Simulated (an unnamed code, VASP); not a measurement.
## SnSe: VASP beside the unnamed code

Wanted: the spread between two codes on one cell, functional and k mesh. The two relaxations start from unlike cells of this crystal (the structure described is the unnamed code's start), so only their ends are compared.

Method: plane waves, with VASP 6.6.1 beside it; PBE with D4, in the unnamed code.

### 1. Set-up

The structure is orthorhombic, space group Pnma (No. 62). Conventional cell: a = 11.370 Å, b = 4.186 Å, c = 4.439 Å, α = 90.00°, β = 90.00°, γ = 90.00°. Nearest to Sn lie 5 Se at 2.72 to 3.34 Å. Se has 5 Sn at 2.72 to 3.34 Å nearest. Farther neighbours and most contacts between anions are not listed.

As a file:

```xyz
8
Lattice="11.3700 0.0000 0.0000 0.0000 4.1860 0.0000 0.0000 0.0000 4.4390" Properties=species:S:1:pos:R:3 pbc="T T T"
Sn    1.3496    1.0465    0.4386
Sn    4.3354    3.1395    2.6581
Sn    7.0346    1.0465    1.7809
Sn   10.0204    3.1395    4.0004
Se    9.7270    1.0465    2.1431
Se    7.3280    3.1395    4.3626
Se    4.0420    1.0465    0.0764
Se    1.6430    3.1395    2.2959
```

### 2. VASP: relaxation of cell and atoms, PBE with D4

The relaxed volume is the usual yardstick between codes: in a stiff, nearly cubic crystal its relative difference is about their pressure difference at one cell divided by the bulk modulus.

Lines of VASP's logs that name or quote its potential files are left out.

File INCAR:

```
SYSTEM = SnSe
PREC = Accurate
ENCUT = 500
EDIFF = 1E-07
NELM = 120
ISMEAR = 0
SIGMA = 0.02
LREAL = .FALSE.
ALGO = Normal
GGA = PE
IVDW = 13
NBANDS = 49
LORBIT = 11
LWAVE = .FALSE.
LCHARG = .FALSE.
ISIF = 3
IBRION = 2
NSW = 80
EDIFFG = -0.005
LASPH = .TRUE.
GGA_COMPAT = .FALSE.
NELMIN = 4
EFERMI = MIDGAP
KPAR = 2
```

File POSCAR:

```
SnSe
1.0
   11.7792556380      0.0000000000      0.0000000000
    0.0000000000      4.2019383505      0.0000000000
    0.0000000000      0.0000000000      4.5114421538
Sn Se
4 4
Direct
    0.1242601791      0.2500000000      0.1138636486
    0.3757398209      0.7500000000      0.6138636486
    0.6242601791      0.2500000000      0.3861363514
    0.8757398209      0.7500000000      0.8861363514
    0.8566453500      0.2500000000      0.4751676041
    0.6433546500      0.7500000000      0.9751676041
    0.3566453500      0.2500000000      0.0248323959
    0.1433546500      0.7500000000      0.5248323959
```

File KPOINTS:

```
Automatic mesh
0
Gamma
2 6 6
0 0 0
```

Potentials, in the order of the species: Sn_d and Se (PBE family, release 64).

Run with:

```bash
$ mpirun -np 2 vasp_std
```

Numbers of over 12 decimals in the logs are rounded to 6 here.

Output:

```text
[banner, memory and clock lines left out]
running    2 mpi-ranks, on    1 nodes
 distrk:  each k-point on    1 cores,    2 groups
 distr:  one band on    1 cores,    1 groups

 POSCAR found type information on POSCAR SnSe
 POSCAR found :  2 types and       8 ions
 LDA part: xc-table for (Slater+PW92), standard interpolation
 POSCAR, INCAR and KPOINTS ok, starting setup
 FFT: planning ... GRIDC
 FFT: planning ... GRID_SOFT
 FFT: planning ... GRID
 WAVECAR not read
 entering main loop
       N       E                     dE             d eps       ncg     rms          rms(c)
DAV:   1     0.858301500270E+03    0.85830E+03   -0.36082E+04  3338   0.202E+03
DAV:   2     0.114379377892E+03   -0.74392E+03   -0.72178E+03  3152   0.585E+02
DAV:   3    -0.238646122185E+02   -0.13824E+03   -0.13179E+03  3786   0.202E+02
DAV:   4    -0.333078023726E+02   -0.94432E+01   -0.93060E+01  3667   0.533E+01
DAV:   5    -0.336222141558E+02   -0.31441E+00   -0.31364E+00  3770   0.104E+01    0.636E+00
DAV:   6    -0.328516711356E+02    0.77054E+00   -0.14683E+00  4261   0.574E+00    0.397E+00
DAV:   7    -0.328501124969E+02    0.15586E-02   -0.58535E-01  4040   0.260E+00    0.156E+00
DAV:   8    -0.328484562622E+02    0.16562E-02   -0.58742E-02  4135   0.151E+00    0.342E-01
DAV:   9    -0.328486491459E+02   -0.19288E-03   -0.85340E-03  3954   0.588E-01    0.113E-01
DAV:  10    -0.328487651545E+02   -0.11601E-03   -0.86831E-04  3771   0.147E-01    0.593E-02
DAV:  11    -0.328488439400E+02   -0.78785E-04   -0.27148E-04  4382   0.865E-02    0.205E-02
DAV:  12    -0.328488298056E+02    0.14134E-04   -0.36812E-05  4009   0.311E-02    0.706E-03
DAV:  13    -0.328488306494E+02   -0.84373E-06   -0.66293E-06  3943   0.962E-03    0.187E-03
DAV:  14    -0.328488306972E+02   -0.47827E-07   -0.26406E-07  2759   0.319E-03
   1 F= -.36171630E+02 E0= -.36171630E+02  d E =-.361716E+02
 curvature:   0.00 expect dE= 0.000E+00 dE for cont linesearch  0.000E+00
 trial: gam= 0.00000 g(F)=  0.343E-05 g(S)=  0.384E-04 ort = 0.000E+00 (trialstep = 0.100E+01)
 search vector abs. value=  0.419E-04
 bond charge predicted
       N       E                     dE             d eps       ncg     rms          rms(c)
DAV:   1    -0.328482455805E+02    0.58507E-03   -0.10758E-02  4128   0.975E-01    0.120E-01
DAV:   2    -0.328478727318E+02    0.37285E-03   -0.69967E-04  3907   0.252E-01    0.519E-02
DAV:   3    -0.328477895233E+02    0.83209E-04   -0.29108E-04  4118   0.151E-01    0.111E-02
DAV:   4    -0.328477905064E+02   -0.98311E-06   -0.12645E-05  3463   0.219E-02    0.448E-03
DAV:   5    -0.328477914411E+02   -0.93473E-06   -0.14577E-06  4197   0.712E-03    0.203E-03
DAV:   6    -0.328477918667E+02   -0.42563E-06   -0.19456E-07  2148   0.356E-03    0.781E-04
DAV:   7    -0.328477921054E+02   -0.23868E-06   -0.50731E-08  1832   0.170E-03    0.239E-04
DAV:   8    -0.328477920601E+02    0.45347E-07   -0.16736E-08  1782   0.132E-03
   2 F= -.36171613E+02 E0= -.36171613E+02  d E =0.170353E-04
 trial-energy change:    0.000017  1 .order    0.000020   -0.000042    0.000083
 step:   0.3738(harm=  0.3365)  dis= 0.00006  next Energy=   -36.171638 (dE=-0.800E-05)
 bond charge predicted
       N       E                     dE             d eps       ncg     rms          rms(c)
DAV:   1    -0.328486290009E+02   -0.83690E-03   -0.42258E-03  4117   0.612E-01    0.748E-02
DAV:   2    -0.328484886098E+02    0.14039E-03   -0.27355E-04  3886   0.157E-01    0.325E-02
DAV:   3    -0.328484538317E+02    0.34778E-04   -0.11424E-04  4092   0.946E-02    0.695E-03
DAV:   4    -0.328484498845E+02    0.39472E-05   -0.49416E-06  3423   0.137E-02    0.279E-03
DAV:   5    -0.328484485732E+02    0.13113E-05   -0.53771E-07  2977   0.445E-03    0.119E-03
DAV:   6    -0.328484482379E+02    0.33532E-06   -0.93560E-08  1784   0.286E-03    0.506E-04
DAV:   7    -0.328484480655E+02    0.17237E-06   -0.37702E-08  1737   0.158E-03    0.191E-04
DAV:   8    -0.328484481076E+02   -0.42070E-07   -0.14309E-08  1716   0.126E-03
   3 F= -.36171637E+02 E0= -.36171637E+02  d E =-.749001E-05
 curvature:  -0.17 expect dE=-0.939E-06 dE for cont linesearch -0.286E-06
 trial: gam= 0.00000 g(F)=  0.180E-05 g(S)=  0.380E-05 ort =-0.845E-05 (trialstep = 0.875E+00)
 search vector abs. value=  0.560E-05
 reached required accuracy - stopping structural energy minimisation
```

OUTCAR, selected parts (step 2):

```text
ion  position               nearest neighbor table
   1  0.124  0.250  0.114-   7 2.77   8 2.81   8 2.81   4 3.75   4 3.75
   2  0.376  0.750  0.614-   8 2.77   7 2.81   7 2.81   3 3.75   3 3.75
   3  0.624  0.250  0.386-   5 2.77   6 2.81   6 2.81   2 3.75   2 3.75
   4  0.876  0.750  0.886-   6 2.77   5 2.81   5 2.81   1 3.75   1 3.75
   5  0.857  0.250  0.475-   3 2.77   4 2.81   4 2.81
   6  0.643  0.750  0.975-   4 2.77   3 2.81   3 2.81
   7  0.357  0.250  0.025-   1 2.77   2 2.81   2 2.81
   8  0.143  0.750  0.525-   2 2.77   1 2.81   1 2.81

  LATTYP: Found a simple orthorhombic cell.
 ALAT       =     4.2019383505
 B/A-ratio  =     1.0736573880
 C/A-ratio  =     2.8032909232

 Subroutine GETGRP returns: Found  8 space group operations
 (whereof  2 operations were pure point group operations)

The static configuration has the point symmetry S_2 .
 The point group associated with its full space group is D_2h.

 Found     32 irreducible k-points:

   k-points           NKPTS =     32   k-points in BZ     NKDIM =     32   number of bands    NBANDS=     49

   dimension x,y,z NGX =    90 NGY =   32 NGZ =   36
   dimension x,y,z NGXF=   180 NGYF=   64 NGZF=   72

   ENCUT  =  500.0 eV  36.75 Ry    6.06 a.u.  21.48  7.66  8.23*2*pi/ulx,y,z

   NELECT =      80.0000    total number of electrons

 k-points in reciprocal lattice and weights: Automatic mesh
   0.00000000  0.00000000  0.00000000       0.014
   0.50000000  0.00000000  0.00000000       0.014
   0.00000000  0.16666667  0.00000000       0.028
   0.50000000  0.16666667  0.00000000       0.028
   0.00000000  0.33333333  0.00000000       0.028
   0.50000000  0.33333333  0.00000000       0.028
   0.00000000  0.50000000  0.00000000       0.014
   0.50000000  0.50000000  0.00000000       0.014
   0.00000000  0.00000000  0.16666667       0.028
[...]
0.00000000  0.50000000  0.50000000       0.014
   0.50000000  0.50000000  0.50000000       0.014

 average (electrostatic) potential at core
       1-101.9304       2-101.9304       3-101.9304       4-101.9304       5 -53.0646
       6 -53.0646       7 -53.0646       8 -53.0646

 E-fermi :   5.3202

 k-point     1 :       0.0000    0.0000    0.0000
  band No.  band energies     occupation
    ...
     36       3.1532      2.00000
     37       3.3876      2.00000
     38       3.7761      2.00000
     39       4.2779      2.00000
     40       4.4525      2.00000
     41       5.7965      0.00000
     42       7.8263      0.00000
     43       7.9030      0.00000
     44       7.9714      0.00000
     45       8.2621      0.00000
    ...

 k-point     2 :       0.5000    0.0000    0.0000
  band No.  band energies     occupation
    ...
     36       2.9882      2.00000
     37       3.1521      2.00000
     38       3.1521      2.00000
     39       4.4238      2.00000
     40       4.4238      2.00000
     41       7.4861      0.00000
     42       7.4861      0.00000
     43       7.6511      0.00000
     44       7.6511      0.00000
     45       8.7250      0.00000
    ...

 k-point     3 :       0.0000    0.1667    0.0000
  band No.  band energies     occupation
    ...
     36       3.2441      2.00000
     37       3.4231      2.00000
     38       4.1971      2.00000
     39       4.2953      2.00000
     40       4.3172      2.00000
     41       5.9525      0.00000
     42       7.0673      0.00000
     43       7.7482      0.00000
     44       8.1249      0.00000
     45       8.2001      0.00000
    ...

  DFT-D4 for vdW energy calculation

  Edisp (eV):   -3.32319

  Total       0.01074     0.01033     0.02020     0.00000     0.00000     0.00000
  in kB       0.07705     0.07412     0.14501     0.00000     0.00000     0.00000
  external pressure =        0.10 kB  Pullay stress =        0.00 kB

  energy-cutoff  :      500.00
  volume of cell :      223.23
      direct lattice vectors                 reciprocal lattice vectors
    11.777890345  0.000000000  0.000000000     0.084904849  0.000000000  0.000000000
     0.000000000  4.201477536  0.000000000     0.000000000  0.238011507  0.000000000
     0.000000000 -0.000000000  4.511066701     0.000000000 -0.000000000  0.221677059

 POSITION                                       TOTAL-FORCE (eV/Angst)
 -----------------------------------------------------------------------------------
      1.46353      1.05037      0.51363         0.001083      0.000000     -0.000214
      4.42541      3.15111      2.76917        -0.001083      0.000000     -0.000214
      7.35248      1.05037      1.74190         0.001083     -0.000000      0.000214
     10.31436      3.15111      3.99743        -0.001083     -0.000000      0.000214
     10.08942      1.05037      2.14346        -0.002006      0.000000     -0.002018
      7.57742      3.15111      4.39900         0.002006      0.000000     -0.002018
      4.20047      1.05037      0.11207        -0.002006     -0.000000      0.002018
      1.68847      3.15111      2.36760         0.002006     -0.000000      0.002018
 -----------------------------------------------------------------------------------
    total drift:                                0.000000     -0.000000     -0.000000

  FREE ENERGIE OF THE ION-ELECTRON SYSTEM (eV)
  ---------------------------------------------------
  free  energy   TOTEN  =       -36.1716374359 eV

  energy  without entropy=      -36.1716374359  energy(sigma->0) =      -36.17163744

 reached required accuracy - stopping structural energy minimisation

 total charge
# of ion       s       p       d       tot
------------------------------------------
    1        1.352   0.736   9.989  12.077
    2        1.352   0.736   9.989  12.077
    3        1.352   0.736   9.989  12.077
    4        1.352   0.736   9.989  12.077
    5        1.472   2.320   0.023   3.816
    6        1.472   2.320   0.023   3.816
    7        1.472   2.320   0.023   3.816
    8        1.472   2.320   0.023   3.816
--------------------------------------------------
tot         11.296  12.225  40.051  63.572

[... 3 further parts left out ...]
```

CONTCAR:

```
SnSe
   1.00000000000000
    11.7778903446647103    0.0000000000000000    0.0000000000000000
     0.0000000000000000    4.2014775358986505    0.0000000000000000
     0.0000000000000000   -0.0000000000000000    4.5110667008940020
  Sn              Se
     4     4
Direct
     0.1242610732009269    0.2500000000000000    0.1138609759826768
     0.3757389267990731    0.7500000000000000    0.6138609759826767
     0.6242610732009268    0.2500000000000000    0.3861390240173232
     0.8757389267990732    0.7500000000000000    0.8861390240173233
     0.8566405367080009    0.2500000000000000    0.4751569725223740
     0.6433594632919991    0.7500000000000000    0.9751569725223740
     0.3566405367080009    0.2500000000000000    0.0248430274776259
     0.1433594632919991    0.7500000000000000    0.5248430274776260
```

(Continued in part 2 of 2.)

[Lines on the potential files, build, host, timing and source positions are cut from VASP's logs without a mark.]

[Logs are printed without paths, hosts, clocks, repeated set-up lines and the standing remarks that a program may print on its own settings, such as how far it seeks lower states.]

[Hosts, paths, dates, database ids (printed as entryN), source tags and the programs' standing remarks are cut or masked in the printed files.]

[VASP runs that did not converge can be left out without a line of their own.]
